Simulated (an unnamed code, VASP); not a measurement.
**GeSe: VASP beside the unnamed code**

Aim: how closely do two programs agree when they are given the same cell, functional and k mesh? Of the first pair: The structure shown is the start of the unnamed-code relaxation below; VASP solves that cell, so the two are compared at the walk's first step.

Method: plane waves, with VASP 6.6.1 beside it; PBE with D3(BJ), in the unnamed code.

### 1. The starting structure

Symmetry: Pnma, No. 62, orthorhombic system. The conventional cell has a = 10.982 Å, b = 3.899 Å, c = 4.342 Å, α = 90.00°, β = 90.00°, γ = 90.00°. Ge has 3 Se at 2.58 to 2.60 Å nearest. Se has 3 Ge at 2.58 to 2.60 Å nearest. Farther neighbours and most contacts between anions are not listed.

### 2. The unnamed code: relaxation, PBE with D3(BJ)

The unnamed code runs on its PAW soft_1 files.

The two programs are compared at the cell with which this relaxation starts, whose forces are those of its first step.

Contents of input.yaml:

```yaml
crystal:
  lattice:
    - [10.9824658384, 0.0, 0.0]
    - [0.0, 3.8985406677, 0.0]
    - [0.0, 0.0, 4.3416291181]
  atoms:
    - { symbol: Ge, position: [0.1238777107, 0.75, 0.8884906344] }
    - { symbol: Ge, position: [0.6238777107, 0.75, 0.6115093656] }
    - { symbol: Ge, position: [0.3761222893, 0.25, 0.3884906344] }
    - { symbol: Ge, position: [0.8761222893, 0.25, 0.1115093656] }
    - { symbol: Se, position: [0.8549590376, 0.75, 0.5026333485] }
    - { symbol: Se, position: [0.3549590376, 0.75, -0.0026333485] }
    - { symbol: Se, position: [0.6450409624, 0.25, 1.0026333485] }
    - { symbol: Se, position: [0.1450409624, 0.25, 0.4973666515] }
kpoints:
  mp_grid: { grid: [4, 8, 8] }
hamiltonian:
  xc: pbe
  dispersion: d3bj
  pseudopotentials: { kind: paw, paw: { folder: soft_1 } }
scf:
  occupations: { method: gaussian, width: 0.02 }
output:
  forces: true
  stress: true
  eigenvalues: true
relax:
  adjacent_minimum: "off"
  f_tol: 0.001
  max_steps: 60
  cell: { stress_tol: 0.01, fix: [c, angles] }
```

Run with:

```
> dft run input.yaml --threads 8 --pin off --max-ram 16384MiB --backend cpu --events-out ev --progress --plain --runs-dir out
```

Numbers of over 12 decimals in the logs are rounded to 6 here.

What it wrote:

```text
Engine: dft, aarch64-unknown-linux-gnu
Pseudopotentials: kind: paw
Pseudopotential: Ge, paw, valence charge 14, recommended cutoff 420 eV (normal), soft_1/Ge.paw
Pseudopotential: Se, paw, valence charge 16, recommended cutoff 420 eV (normal), soft_1/Se.paw
Functional definition: PBE
  parameter kappa = 0.804
  parameter beta = 0.066725
  exchange = pbe_x(kappa = kappa, mu = beta*pi^2/3)
  correlation = pbe_c(beta = beta)
Crystal: 8 atoms, lattice volume = 185.889 Å³
Basis set: ecut = 420 eV, 3647 PW (Γ), exchange–correlation on 150×54×60 points (8 copies of the dense FFT grid, shifted against one another)
Bands: 72, of which v1, the nominal top of the filled ones, is band 60 counted from 1 (59 counted from 0)
Symmetry: 8 space group operations
Space group: Pnma (ITA 62), of the structure as read, at distance tolerance 5.7e-5 Å
k-points: 75 of 256
Non-local potential: Ge, projectors of the file, l = 0: 2, l = 1: 2, l = 2: 3, l = 3: 1
Non-local potential: Se, projectors of the file, l = 0: 2, l = 1: 2, l = 2: 3, l = 3: 1
PAW form: soft (Blöchl's): semilocal exchange-correlation on the pseudo side does not see the compensation charge
PAW one-centre angular grid: Ge, 590 points (default); XC on 64 Gauss nodes
PAW one-centre angular grid: Se, 590 points (default); XC on 64 Gauss nodes
Initial density: superposition of atomic densities (chi_scale 0.1, normalization cell, long waves kept (reshape's long-wave potential 0.02 eV rms))
Initial wavefunctions: pseudopotential atomic-orbital guess
Functional: x = pbe(κ = 0.804, μ = 0.219515), c = pbe(β = 0.066725)
SCF iter   1: F=—  HF=-39061.900708 eV  |F-HF|=—  |Δ(HF+E_count)|=         —  Δρ=3.61e-2  dr2=3.21e0  ethr=3.10e-3  ⟨swp⟩=6.1  Hψ=17508  notcnv=0
preconditioner: auto → Resta (q_TF=auto, 2.536 Å⁻¹)  ε∞=4.6  [insulator: Δε(μ)=0.280 eV  Ē_g=9.028 eV  σ=0.020 eV  W_gap=1.00  n_scr=56 (ndim 8)  ℏωp=17.2 eV  f_vac=0.000  D(μ)=0.00/eV (n_scr^D=0)  ε∞_Penn≈4.6]
SCF iter   2: F=—  HF=-39061.208768 eV  |F-HF|=—  |Δ(HF+E_count)|=   6.92e-1  Δρ=1.87e-2  dr2=8.86e-1  ethr=2.67e-3  ⟨swp⟩=2.0  Hψ=6685  notcnv=0  defer=440
SCF iter   3: F=—  HF=-39060.983277 eV  |F-HF|=—  |Δ(HF+E_count)|=   2.25e-1  Δρ=3.64e-3  dr2=3.27e-2  ethr=7.39e-4  ⟨swp⟩=3.6  Hψ=8560  notcnv=0  defer=440
SCF iter   4: F=—  HF=-39060.961496 eV  |F-HF|=—  |Δ(HF+E_count)|=   2.18e-2  Δρ=1.61e-3  dr2=4.84e-3  ethr=2.73e-5  ⟨swp⟩=3.0  Hψ=9159  notcnv=0  defer=440
SCF iter   5: F=—  HF=-39060.963582 eV  |F-HF|=—  |Δ(HF+E_count)|=   2.09e-3  Δρ=3.01e-4  dr2=2.22e-4  ethr=4.03e-6  ⟨swp⟩=3.0  Hψ=8420  notcnv=0  defer=440
SCF iter   6: F=—  HF=-39060.963686 eV  |F-HF|=—  |Δ(HF+E_count)|=   1.03e-4  Δρ=1.15e-4  dr2=2.33e-5  ethr=1.85e-7  ⟨swp⟩=2.0  Hψ=9460  notcnv=0  defer=440
SCF iter   7: F=—  HF=-39060.963683 eV  |F-HF|=—  |Δ(HF+E_count)|=   2.54e-6  Δρ=3.66e-5  dr2=2.69e-6  ethr=1.94e-8  ⟨swp⟩=2.0  Hψ=9896  notcnv=0  defer=440
SCF iter   8: F=—  HF=-39060.963686 eV  |F-HF|=—  |Δ(HF+E_count)|=   2.20e-6  Δρ=1.03e-5  dr2=1.70e-7  ethr=2.24e-9  ⟨swp⟩=2.0  Hψ=9460  notcnv=0  defer=440
SCF iter   9: F=-39060.963686 eV  HF=-39060.963686 eV  |F-HF|=6.43e-9  |Δ(HF+E_count)|=   2.82e-7  Δρ=1.73e-6  dr2=5.31e-9  ethr=8.33e-11  ⟨swp⟩=10.0  Hψ=21527  notcnv=0
[...]
SCF 9 converged in 7 iterations: F = -39060.969023 eV  dr2 = 2.13e-12
relax step   9: F+E_penalty+E_count = -39060.96902283 eV  Δ(F+E_penalty+E_count) = -1.972e-4 eV  max|allowed force component| = 6.483e-4 eV/Å  Δτ_max = 0.0000 Å  P = +0.208 GPa  Ω = 187.437 Å³  fix = [c, alpha, beta, gamma]  reactions: c +0.624 GPa  stress off target by 2.68e-3 GPa on what of the cell is left free  SCF on the basis re-selected at this cell (its energy is not comparable with the rows above)  (7 SCF iters)
basis re-selected at this cell: Δ(F+E_penalty+E_count) = -1.972e-4 eV, ΔP = -0.000 GPa vs the last step (what re-selecting the basis moved, of the pressure what is left beyond the Pulay correction that the steps carried, after the strain that the cell walked since its last selection, with what the two solves' SCF thresholds leave and, on support functions, any second-order correction that the steps lacked; it is no m [...]
dispersion: the relaxed geometry stands within reach of a switch of an atom's C6, across which e_disp changes (each atom's share, over what another start of this relaxation can change, by strains that relax.cell.fix and crystal.periodic leave, which move a neighbour at the mean distance by 0.05 Å at the most, and each atom moved with its periodic images by 0.025 Å at the most, and none along a coordinate that relax.constraints holds: site 0 (Ge), some 0.03 eV, crossed with nearer neighbours; site 1 (Ge), some 0.03 eV, crossed with nearer neighbours; site 2 (Ge), some 0.03 eV, crossed with nearer neighbours; [rest of the remark cut]
SCF converged after 7 iterations
Free energy (F): -39060.969023 eV
Harris-Foulkes:  -39060.969023 eV  (|F-HF|=1.46e-11)
Internal energy: -39060.969023 eV  (E = F + TS)
E sigma→0 (E₀):  -39060.969023 eV
Fermi energy:    8.477857 eV
--- Per-component energies (eV) ---
  E_band       = -2135.629710
  E_kinetic    = 805.213720
  E_local      = -18917.411128  (includes V_loc(G=0)·N_el)
  E_nonlocal   = -566.738515
  E_hartree    = 9519.106926
  E_xc         = -627.972600
  E_vxc        = -621.708293  (∫ρ·V_xc dr)
  E_paw        = -16548.108176  (= ΣΔE_a)
  E_vpaw       = -1873.198018  (= ΣTr[D̂ρ^β])
  E_aug_tail   = -0.001483  (compensation charges beyond the density's cutoff)
  E_ewald      = -12722.191597
  E_disp       = -2.866170  (pairwise vdW)
  E_smearing   = -0.000000  (= −TS)
  E_closure    = -0.000000  (closes the sum)
  Σ components = -39060.969023   (vs F -39060.969023, Δ=0.00e0)
--- Forces (eV/Å), atoms counted from 1 ---
  atom   1  Ge    -0.00024752     0.00000000     0.00056912
  atom   2  Ge    -0.00024752     0.00000000    -0.00056912
  atom   3  Ge     0.00024752     0.00000000     0.00056912
  atom   4  Ge     0.00024752     0.00000000    -0.00056912
  atom   5  Se    -0.00031783     0.00000000     0.00064831
  atom   6  Se    -0.00031783     0.00000000    -0.00064831
  atom   7  Se     0.00031783     0.00000000     0.00064831
  atom   8  Se     0.00031783     0.00000000    -0.00064831
  max |Σ_I F_I| component: 5.42e-20 eV/Å
--- Stress (GPa, compression-positive) ---
        0.002684       0.000000       0.000000
        0.000000      -0.002296      -0.000000
        0.000000      -0.000000       0.624090
  P = ⅓ Tr σ = 0.2082 GPa (2.082 kbar)
--- Band table (eV; the first three rows and the last of 75) ---
  k-point 0: bands = [... 56 lower, 6.6358, 6.9542, 7.3664, 7.8510, 8.8020, 10.8100, 10.8310, 10.8803, ... 8 higher]
  k-point 1: bands = [... 56 lower, 6.6508, 7.1504, 7.2270, 7.8263, 8.8041, 10.4488, 10.8384, 10.9460, ... 8 higher]
  k-point 2: bands = [... 56 lower, 6.7360, 7.1066, 7.6377, 7.8236, 9.0501, 9.6164, 10.1645, 10.5258, ... 8 higher]
  k-point 74: bands = [... 56 lower, 6.6019, 6.6019, 6.6019, 6.6019, 10.7243, 10.7243, 10.7243, 10.7243, ... 8 higher]
--- Relaxed structure (8 steps of the walk, 7 accepted, 1 SCFs on fresh bases) ---
  F+E_penalty+E_count = -39060.96902283 eV   max|allowed force component| = 6.483e-4 eV/Å   (the final SCF, on the basis selected at the relaxed cell)
  cell:  # Å, volume = 187.4373 Å³
    - [11.007259, 0.0, 0.0]
    - [0.0, 3.922149, 0.0]
    - [0.0, 0.0, 4.3416291181]
  atoms:
    - { symbol: Ge, position: [0.124678, 0.750000, 0.891235] }
    - { symbol: Ge, position: [0.624678, 0.750000, 0.608765] }
    - { symbol: Ge, position: [0.375322, 0.25, 0.391235] }
    - { symbol: Ge, position: [0.875322, 0.25, 0.108765] }
    - { symbol: Se, position: [0.855327, 0.750000, 0.503119] }
    - { symbol: Se, position: [0.355327, 0.750000, -0.00311901] }
    - { symbol: Se, position: [0.644673, 0.25, 1.003119] }
    - { symbol: Se, position: [0.144673, 0.25, 0.496881] }
```

Wall time 2.6 min (8 threads of Arm Neoverse N1, shared host); peak memory 1.4 GiB.

### 3. VASP: single point, PBE with D3(BJ), start cell, pair 1

The same cell, functional, mesh and smearing now go to VASP, with its own data sets.

Lines of VASP's logs that name or quote its potential files are left out.

Contents of INCAR:

```
SYSTEM = GeSe
PREC = Accurate
ENCUT = 410
EDIFF = 1E-06
NELM = 120
ISMEAR = 0
SIGMA = 0.02
LREAL = .FALSE.
ALGO = Normal
GGA = PE
IVDW = 12
NBANDS = 49
LORBIT = 11
LWAVE = .FALSE.
LCHARG = .FALSE.
ISIF = 2
LASPH = .TRUE.
GGA_COMPAT = .FALSE.
EFERMI = MIDGAP
KPAR = 2
```

Contents of POSCAR:

```
GeSe
1.0
   10.9824660000      0.0000000000      0.0000000000
    0.0000000000      3.8985410000      0.0000000000
    0.0000000000      0.0000000000      4.3416290000
Ge Se
4 4
Direct
    0.1238777338      0.7500000000      0.8884907025
    0.6238777338      0.7500000000      0.6115094127
    0.3761222662      0.2500000000      0.3884907025
    0.8761222662      0.2500000000      0.1115094127
    0.8549590547      0.7500000000      0.5026334010
    0.3549590547      0.7500000000      0.9973667142
    0.6450409453      0.2500000000      0.0026334010
    0.1450409453      0.2500000000      0.4973667142
```

Contents of KPOINTS:

```
Automatic mesh
0
Gamma
4 8 8
0 0 0
```

The projector-augmented-wave data sets are Ge_d and Se (PBE family, release 64).

Run with:

```
> mpirun -np 2 vasp_std
```

What it wrote:

```text
[banner, memory and clock lines left out]
running    2 mpi-ranks, on    1 nodes
 distrk:  each k-point on    1 cores,    2 groups
 distr:  one band on    1 cores,    1 groups

 POSCAR found type information on POSCAR GeSe
 POSCAR found :  2 types and       8 ions
 LDA part: xc-table for (Slater+PW92), standard interpolation
 POSCAR, INCAR and KPOINTS ok, starting setup
 FFT: planning ... GRIDC
 FFT: planning ... GRID_SOFT
 FFT: planning ... GRID
 WAVECAR not read
 entering main loop
       N       E                     dE             d eps       ncg     rms          rms(c)
DAV:   1     0.832901040522E+03    0.83290E+03   -0.32087E+04  9218   0.306E+03
DAV:   2     0.127837544508E+03   -0.70506E+03   -0.67590E+03  7358   0.857E+02
DAV:   3    -0.224195689559E+02   -0.15026E+03   -0.14404E+03  8552   0.209E+02
DAV:   4    -0.338368898467E+02   -0.11417E+02   -0.11240E+02  8786   0.649E+01
DAV:   5    -0.341839924776E+02   -0.34710E+00   -0.34615E+00  8540   0.117E+01    0.667E+00
DAV:   6    -0.338400576715E+02    0.34393E+00   -0.67541E-01 10230   0.442E+00    0.415E+00
DAV:   7    -0.338321376735E+02    0.79200E-02   -0.29059E-01  9371   0.195E+00    0.112E+00
DAV:   8    -0.338295046648E+02    0.26330E-02   -0.31149E-02  9863   0.133E+00    0.215E-01
DAV:   9    -0.338298957761E+02   -0.39111E-03   -0.41517E-03  8905   0.485E-01    0.785E-02
DAV:  10    -0.338299500329E+02   -0.54257E-04   -0.35196E-04  8443   0.940E-02    0.328E-02
DAV:  11    -0.338299812619E+02   -0.31229E-04   -0.59285E-05  9831   0.544E-02    0.119E-02
DAV:  12    -0.338299767093E+02    0.45526E-05   -0.12397E-05  7856   0.191E-02    0.321E-03
DAV:  13    -0.338299770540E+02   -0.34469E-06   -0.24220E-06  6246   0.860E-03
   1 F= -.36701590E+02 E0= -.36701590E+02  d E =-.555884-109
```

(Continued in part 2 of 2.)

[Lines on the potential files, build, host, timing and source positions are cut from VASP's logs without a mark.]

[Logs are printed without paths, hosts, clocks, repeated set-up lines and the standing remarks that a program may print on its own settings, such as how far it seeks lower states.]

[Hosts, paths, dates, database ids (printed as entryN), source tags and the programs' standing remarks are cut or masked in the printed files.]

[VASP runs that did not converge can be left out without a line of their own.]
